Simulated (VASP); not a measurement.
# ZnCo3 (I4/mmm) in VASP: a series of runs

Runs on ZnCo3. Level: PBEsol. Tasks: single point.

All numbers are computed with VASP 6.6.1; they aren't measurements. Logs are shortened: lines on timing, memory, paths and dates and some standing lists are left out, and cuts for length are marked.

### Step 1. The cell of the first run

Symmetry: I4/mmm, No. 139, tetragonal system. Conventional cell: a = 3.315 Å, b = 3.315 Å, c = 6.653 Å, α = 90.00°, β = 90.00°, γ = 90.00°. Within 3.1 Å of Zn (site symmetry 4/mmm) lie 12 Co at 2.34 to 2.35 Å. Co (site symmetry -4m2) has 8 Co at 2.34 to 2.35 Å and 4 Zn at 2.35 Å within 3.1 Å. Co (site symmetry 4/mmm) has 4 Zn at 2.34 Å and 8 Co at 2.35 Å within 3.1 Å.

### Step 2. Single point, PBEsol

File INCAR:

```
SYSTEM = ZnCo3
ALGO = Fast ; EDIFF = 1E-7
ENCUT = 520 ; GGA = PS
ISIF = 2 ; ISMEAR = 0
LASPH = .TRUE. ; LCHARG = .FALSE.
LREAL = .FALSE. ; LWAVE = .FALSE.
NBANDS = 28 ; NELM = 100
PREC = Accurate ; SIGMA = 0.1
```

File KPOINTS:

```
k-points
0
G
  16 16 16
  0 0 0
```

File POSCAR:

```
ZnCo3
1.0
   -1.6573405620      1.6573405620      3.3266424985
    1.6573405620     -1.6573405620      3.3266424985
    1.6573405620      1.6573405620     -3.3266424985
Zn Co
1 3
Direct
    0.0000000000      0.0000000000      0.0000000000
    0.7500000000      0.2500000000      0.5000000000
    0.2500000000      0.7500000000      0.5000000000
    0.5000000000      0.5000000000      0.0000000000
```

Potentials or basis: VASP PAW PBE potentials, release 64 (Zn, Co).

Run with:

```console
cat potpaw_PBE.64/Zn/POTCAR potpaw_PBE.64/Co/POTCAR > POTCAR
mpirun -np 1 vasp_std > vasp.out
```

OUTCAR:

```text
SYSTEM = ZnCo3
   EDIFF = 1E-7
   ENCUT = 520
   GGA = PS
   ISIF = 2
   ISMEAR = 0
   LASPH = .TRUE.
   LREAL = .FALSE.
   NELM = 100
   PREC = Accurate

 ion  position               nearest neighbor table
   1  0.000  0.000  0.000-   4 2.34   4 2.34   4 2.34   4 2.34   3 2.35   2 2.35   3 2.35   3 2.35
                             2 2.35   2 2.35   3 2.35   2 2.35
   2  0.750  0.250  0.500-   3 2.34   3 2.34   3 2.34   3 2.34   4 2.35   1 2.35   4 2.35   1 2.35
                             4 2.35   4 2.35   1 2.35   1 2.35
   3  0.250  0.750  0.500-   2 2.34   2 2.34   2 2.34   2 2.34   4 2.35   1 2.35   4 2.35   4 2.35
                             1 2.35   1 2.35   4 2.35   1 2.35
   4  0.500  0.500  0.000-   1 2.34   1 2.34   1 2.34   1 2.34   3 2.35   2 2.35   3 2.35   2 2.35
                             3 2.35   3 2.35   2 2.35   2 2.35

  LATTYP: Found a body centered tetragonal cell.
 ALAT       =     3.3146811240
 C/A-ratio  =     2.0072172098

  Lattice vectors:

 A1 = (  -1.6573405620,   1.6573405620,   3.3266424985)
 A2 = (   1.6573405620,  -1.6573405620,   3.3266424985)
 A3 = (   1.6573405620,   1.6573405620,  -3.3266424985)

Analysis of symmetry for initial positions (statically):
=====================================================================
 Subroutine PRICEL returns:
 Original cell was already a primitive cell.

 Routine SETGRP: Setting up the symmetry group for a
 body centered tetragonal supercell.

 Subroutine GETGRP returns: Found 16 space group operations
 (whereof 16 operations were pure point group operations)
 out of a pool of 16 trial point group operations.

The static configuration has the point symmetry D_4h.

Analysis of symmetry for dynamics (positions and initial velocities):
=====================================================================
 Subroutine PRICEL returns:
 Original cell was already a primitive cell.

 Routine SETGRP: Setting up the symmetry group for a
 body centered tetragonal supercell.

 Subroutine GETGRP returns: Found 16 space group operations
 (whereof 16 operations were pure point group operations)
 out of a pool of 16 trial point group operations.

The dynamic configuration has the point symmetry D_4h.

 Subroutine INISYM returns: Found 16 space group operations
 (whereof 16 operations are pure point group operations),
 and found     1 'primitive' translations

[... 97 lines left out ...]
   NELM   =    100;   NELMIN=  2; NELMDL= -5     # of ELM steps
   EDIFF  = 0.1E-06   stopping-criterion for ELM
   LREAL  =      F    real-space projection
   EDIFFG = 0.1E-05   stopping-criterion for IOM
   NSW    =      0    number of steps for IOM
   IBRION =     -1    ionic relax: 0-MD 1-quasi-New 2-CG
   NFREE  =      0    steps in history (QN), initial steepest desc. (CG)
   ISIF   =      2    stress and relaxation
   ISYM   =      2    0-nonsym 1-usesym 2-fastsym
   POTIM  = 0.5000    time-step for ionic-motion
   TEBEG  =    0.0;   TEEND  =   0.0 temperature during run
   PSTRESS=    0.0 pullay stress
   NELECT =      39.0000    total number of electrons
   NUPDOWN=      -1.0000    fix difference up-down
   EMIN   =  10.00;   EMAX   =-10.00  energy-range for DOS
   EFERMI =   0.00;   METHOD = LEGACY
   ISMEAR =     0;   SIGMA  =   0.10  broadening in eV -4-tet -1-fermi 0-gaus
   EFERMI_NEDOS =   21; number of points for ismear=-14 and -15
   IALGO  =     68    algorithm
   IMIX   =      4    mixing-type and parameters
     AMIX     =   0.40;   BMIX     =  1.00
     AMIX_MAG =   1.60;   BMIX_MAG =  1.00
  volume/ion in A,a.u.               =       9.14        61.66
  Fermi-wavevector in a.u.,A,eV,Ry     =   1.672887  3.161297 38.076576  2.798549
  Thomas-Fermi vector in A             =   2.757955
   LORBIT       =      0    0 simple, 1 ext, 2 COOP (PROOUT), +10 PAW based schemes
   GGA     = PS    functional components
   LHFCALC =     F    Hartree Fock is set to
   AEXX    =    0.0000 exact exchange contribution
   IVDW    =     0    specifies the selected vdW correction
   LEPSILON=     F    determine dielectric tensor
   LRPA    =     F    only Hartree local field effects (RPA)
 non-spin polarized calculation
 RMM-DIIS sequential band-by-band and
 Gauss-broadening in eV      SIGMA  =   0.10
  energy-cutoff  :      520.00
  volume of cell :       36.55
 maximum number of plane-waves:      1017
   NGX = 15   NGY = 15   NGZ = 15

 number of electron      39.0000016 magnetization

 Free energy of the ion-electron system (eV)
  ---------------------------------------------------
  ext. energy  EPLUGINS =         0.00000000
  ---------------------------------------------------
  free energy    TOTEN  =       -23.61665519 eV

  energy without entropy =      -23.59582002  energy(sigma->0) =      -23.60623760

 E-fermi :  11.0125     XC(G=0): -14.6361

 val. band max:       11.0120845514   @ k =  -0.0625  -0.2500   0.0625
 cond. band min:      11.0125726226   @ k =  -0.2500  -0.3750   0.2500
 fundamental gap:      0.0004880711
 Fermi energy:        11.0125394994

 k-point     1 :       0.0000    0.0000    0.0000
  band No.  band energies     occupation
      1      -0.0226      2.00000
      2       2.9188      2.00000
      3       3.0144      2.00000
      4       3.1489      2.00000
      5       3.3854      2.00000
      6       3.3854      2.00000
[... 733 lines left out ...]
     27      21.4919      0.00000
     28      22.3060      0.00000

 [... further k-points ...]

------------------------ aborting loop because EDIFF is reached ----------------------------------------

  FORCE on cell =-STRESS in cart. coord.  units (eV):
  Direction    XX          YY          ZZ          XY          YZ          ZX
  --------------------------------------------------------------------------------------
  -------------------------------------------------------------------------------------
  Total       10.8321854     10.8321854     10.6320508      0.0000000     -0.0000000      0.0000000
  in kB      474.8287698    474.8287698    466.0558700      0.0000000     -0.0000000      0.0000000
  external PRESSURE =     471.9044699 kB  Pullay stress =       0.0000000 kB

 VOLUME and BASIS-vectors are now :
 -----------------------------------------------------------------------------
  energy-cutoff  :      520.00
  volume of cell :       36.55
      direct lattice vectors                 reciprocal lattice vectors
    -1.657340562  1.657340562  3.326642499     0.000000000  0.301688145  0.150301693
     1.657340562 -1.657340562  3.326642499     0.301688145  0.000000000  0.150301693
     1.657340562  1.657340562 -3.326642499     0.301688145  0.301688145  0.000000000

 POSITION                                       TOTAL-FORCE (eV/Angst)
 -----------------------------------------------------------------------------------
      0.00000      0.00000      0.00000         0.000000      0.000000     -0.000000
      0.00000      1.65734      1.66332         0.000000     -0.000000     -0.000000
      1.65734      0.00000      1.66332        -0.000000      0.000000      0.000000
      0.00000      0.00000      3.32664         0.000000      0.000000     -0.000000
 -----------------------------------------------------------------------------------
    total drift:                                0.000000     -0.000000      0.000000

  FREE ENERGIE OF THE ION-ELECTRON SYSTEM (eV)
  ---------------------------------------------------
  free  energy   TOTEN  =       -23.6166551860 eV

  energy  without entropy=      -23.5958200186  energy(sigma->0) =      -23.60623760
```

stdout:

```text
POSCAR found type information on POSCAR ZnCo
 POSCAR found :  2 types and       4 ions
 scaLAPACK will be used
 -----------------------------------------------------------------------------
|                                                                             |
|                                                                             |
|     You enforced a specific xc type in the INCAR file but a different       |
|     I HOPE YOU KNOW WHAT YOU ARE DOING!                                     |
|                                                                             |
 -----------------------------------------------------------------------------

 LDA part: xc-table for (Slater+PW92), standard interpolation
 POSCAR, INCAR and KPOINTS ok, starting setup
 FFT: planning ... GRIDC
 FFT: planning ... GRID_SOFT
 FFT: planning ... GRID
 WAVECAR not read
 entering main loop
```

Run time: 9.3 min. Hardware: 1 thread of Intel Xeon Platinum 8375C at 2.90GHz (Ice Lake), shared host; peak memory 0.42 GiB.

Results:

```yaml
Free_energy: -23.6167 eV
Pressure: 47.2 GPa
Band_gap_on_the_k_mesh: zero (an odd number of electrons rules out a gap without spin polarisation)
```

Stress tensor (GPa, compression positive):
```
47.48  0.00  0.00
 0.00 47.48  0.00
 0.00  0.00 46.61
```

Caveat: the cell stands under pressure; the PAW data sets were made with another functional, which shifts forces and pressure a little; the run has no spin polarisation. Spin polarisation is off, so any magnetic state and its effect on volume and gap are missing.

### Step 3. Single point, PBEsol

This run uses another cell than the first one, of 9.82 Å³/atom.

File INCAR:

```
  PREC = Accurate
  ENCUT = 520
  EDIFF = 1E-6
  ISMEAR = 0
  SIGMA = 0.1
  LREAL = False
  LASPH = True
  NELM = 60
  ALGO = Fast
  ISIF = 2
  LWAVE = False
  LCHARG = False
  GGA = PS
  NBANDS = 28
```

File KPOINTS:

```
Automatic mesh
0
Gamma
  16 16 16
```

File POSCAR:

```
ZnCo3
1.0
   -1.6977793523      1.6977793523      3.4078119342
    1.6977793523     -1.6977793523      3.4078119342
    1.6977793523      1.6977793523     -3.4078119342
Zn Co
1 3
Direct
    0.0000000000      0.0000000000      0.0000000000
    0.7500000000      0.2500000000      0.5000000000
    0.2500000000      0.7500000000      0.5000000000
    0.5000000000      0.5000000000      0.0000000000
```

Potentials or basis: VASP PAW PBE potentials, release 64 (Zn, Co).

Run with:

```console
cat potpaw_PBE.64/Zn/POTCAR potpaw_PBE.64/Co/POTCAR > POTCAR
mpirun -np 1 vasp_std > vasp.out
```

It took 7.3 min on 1 thread of Intel Xeon Platinum 8375C at 2.90GHz (Ice Lake), shared host; peak memory 0.45 GiB.

It converged, with:

```
Free energy            : -24.1738 eV
Pressure               : 19.7 GPa
Band gap on the k mesh : zero (an odd number of electrons rules out a gap without spin polarisation)
```

Stress tensor (GPa, compression positive):
```
19.91  0.00  0.00
 0.00 19.91  0.00
 0.00  0.00 19.18
```

Levels at points of the mesh, in eV from the Fermi level:
| k point | band 16 | band 17 | band 18 | band 19 | band 20 | band 21 | band 22 | band 23 | band 24 | band 25 |
| --- | --- | --- | --- | --- | --- | --- | --- | --- | --- | --- |
| (0.00, 0.00, 0.00) | -0.52 | -0.46 | 0.08 | 0.08 | 0.20 | 0.88 | 1.82 | 7.65 | 7.65 | 8.22 |
| (0.50, 0.00, 0.00) | -1.18 | -0.77 | -0.76 | -0.70 | -0.66 | 0.28 | 0.62 | 3.68 | 4.53 | 8.96 |
| (0.50, 0.50, 0.00) | -0.98 | -0.78 | -0.73 | -0.40 | -0.28 | 0.24 | 0.45 | 0.61 | 2.11 | 5.93 |
| (0.50, 0.50, 0.50) | -0.75 | -0.26 | 0.13 | 0.35 | 0.35 | 0.48 | 0.88 | 1.89 | 1.89 | 9.73 |

Caveat: the cell stands under pressure; the PAW data sets were made with another functional, which shifts forces and pressure a little; the run has no spin polarisation. Spin polarisation is off, so any magnetic state and its effect on volume and gap are missing.

### Step 4. Single point, PBEsol

This run uses another cell than the first one, of 10.51 Å³/atom.

File INCAR:

```
SYSTEM = ZnCo3
ALGO = Fast ; EDIFF = 1E-7
ENCUT = 520 ; GGA = PS
ISIF = 2 ; ISMEAR = 0
LASPH = .TRUE. ; LCHARG = .TRUE.
LELF = .TRUE. ; LREAL = .FALSE.
LVHAR = .TRUE. ; LWAVE = .FALSE.
NBANDS = 28 ; NELM = 60
PREC = Accurate ; SIGMA = 0.1
```

File KPOINTS:

```
k-points
0
G
  16 16 16
  0 0 0
```

File POSCAR:

```
ZnCo3
1.0
   -1.7363783929      1.7363783929      3.4852885928
    1.7363783929     -1.7363783929      3.4852885928
    1.7363783929      1.7363783929     -3.4852885928
Zn Co
1 3
Direct
    0.0000000000      0.0000000000      0.0000000000
    0.7500000000      0.2500000000      0.5000000000
    0.2500000000      0.7500000000      0.5000000000
    0.5000000000      0.5000000000      0.0000000000
```

Run with:

```console
cat potpaw_PBE.64/Zn/POTCAR potpaw_PBE.64/Co/POTCAR > POTCAR
mpirun -np 1 vasp_std > vasp.out
```

Run time: 10 min. Hardware: 1 thread of Intel Xeon Platinum 8375C at 2.90GHz (Ice Lake), shared host; peak memory 0.47 GiB.

It converged, with:

- Free energy: -24.3401 eV
- Pressure: 0.9 GPa
- Band gap on the k mesh: zero (an odd number of electrons rules out a gap without spin polarisation)

Stress tensor (GPa, compression positive):
```
1.14 0.00 0.00
0.00 1.14 0.00
0.00 0.00 0.51
```

Levels at points of the mesh, in eV from the Fermi level:
```
           k point  band 17  band 18  band 19  band 20  band 21  band 22  band 23  band 24
(0.00, 0.00, 0.00)    -0.41     0.07     0.07     0.18     0.80     1.78     7.26     7.26
(0.50, 0.00, 0.00)    -0.69    -0.68    -0.64    -0.59     0.26     0.56     3.42     4.23
(0.50, 0.50, 0.00)    -0.67    -0.67    -0.36    -0.26     0.21     0.41     0.53     1.93
(0.50, 0.50, 0.50)    -0.23     0.12     0.31     0.31     0.43     0.80     1.85     1.85
```

Caveat: the PAW data sets were made with another functional, which shifts forces and pressure a little; the run has no spin polarisation. Spin polarisation is off, so any magnetic state and its effect on volume and gap are missing.

(Part 1 of 2 ends here.)
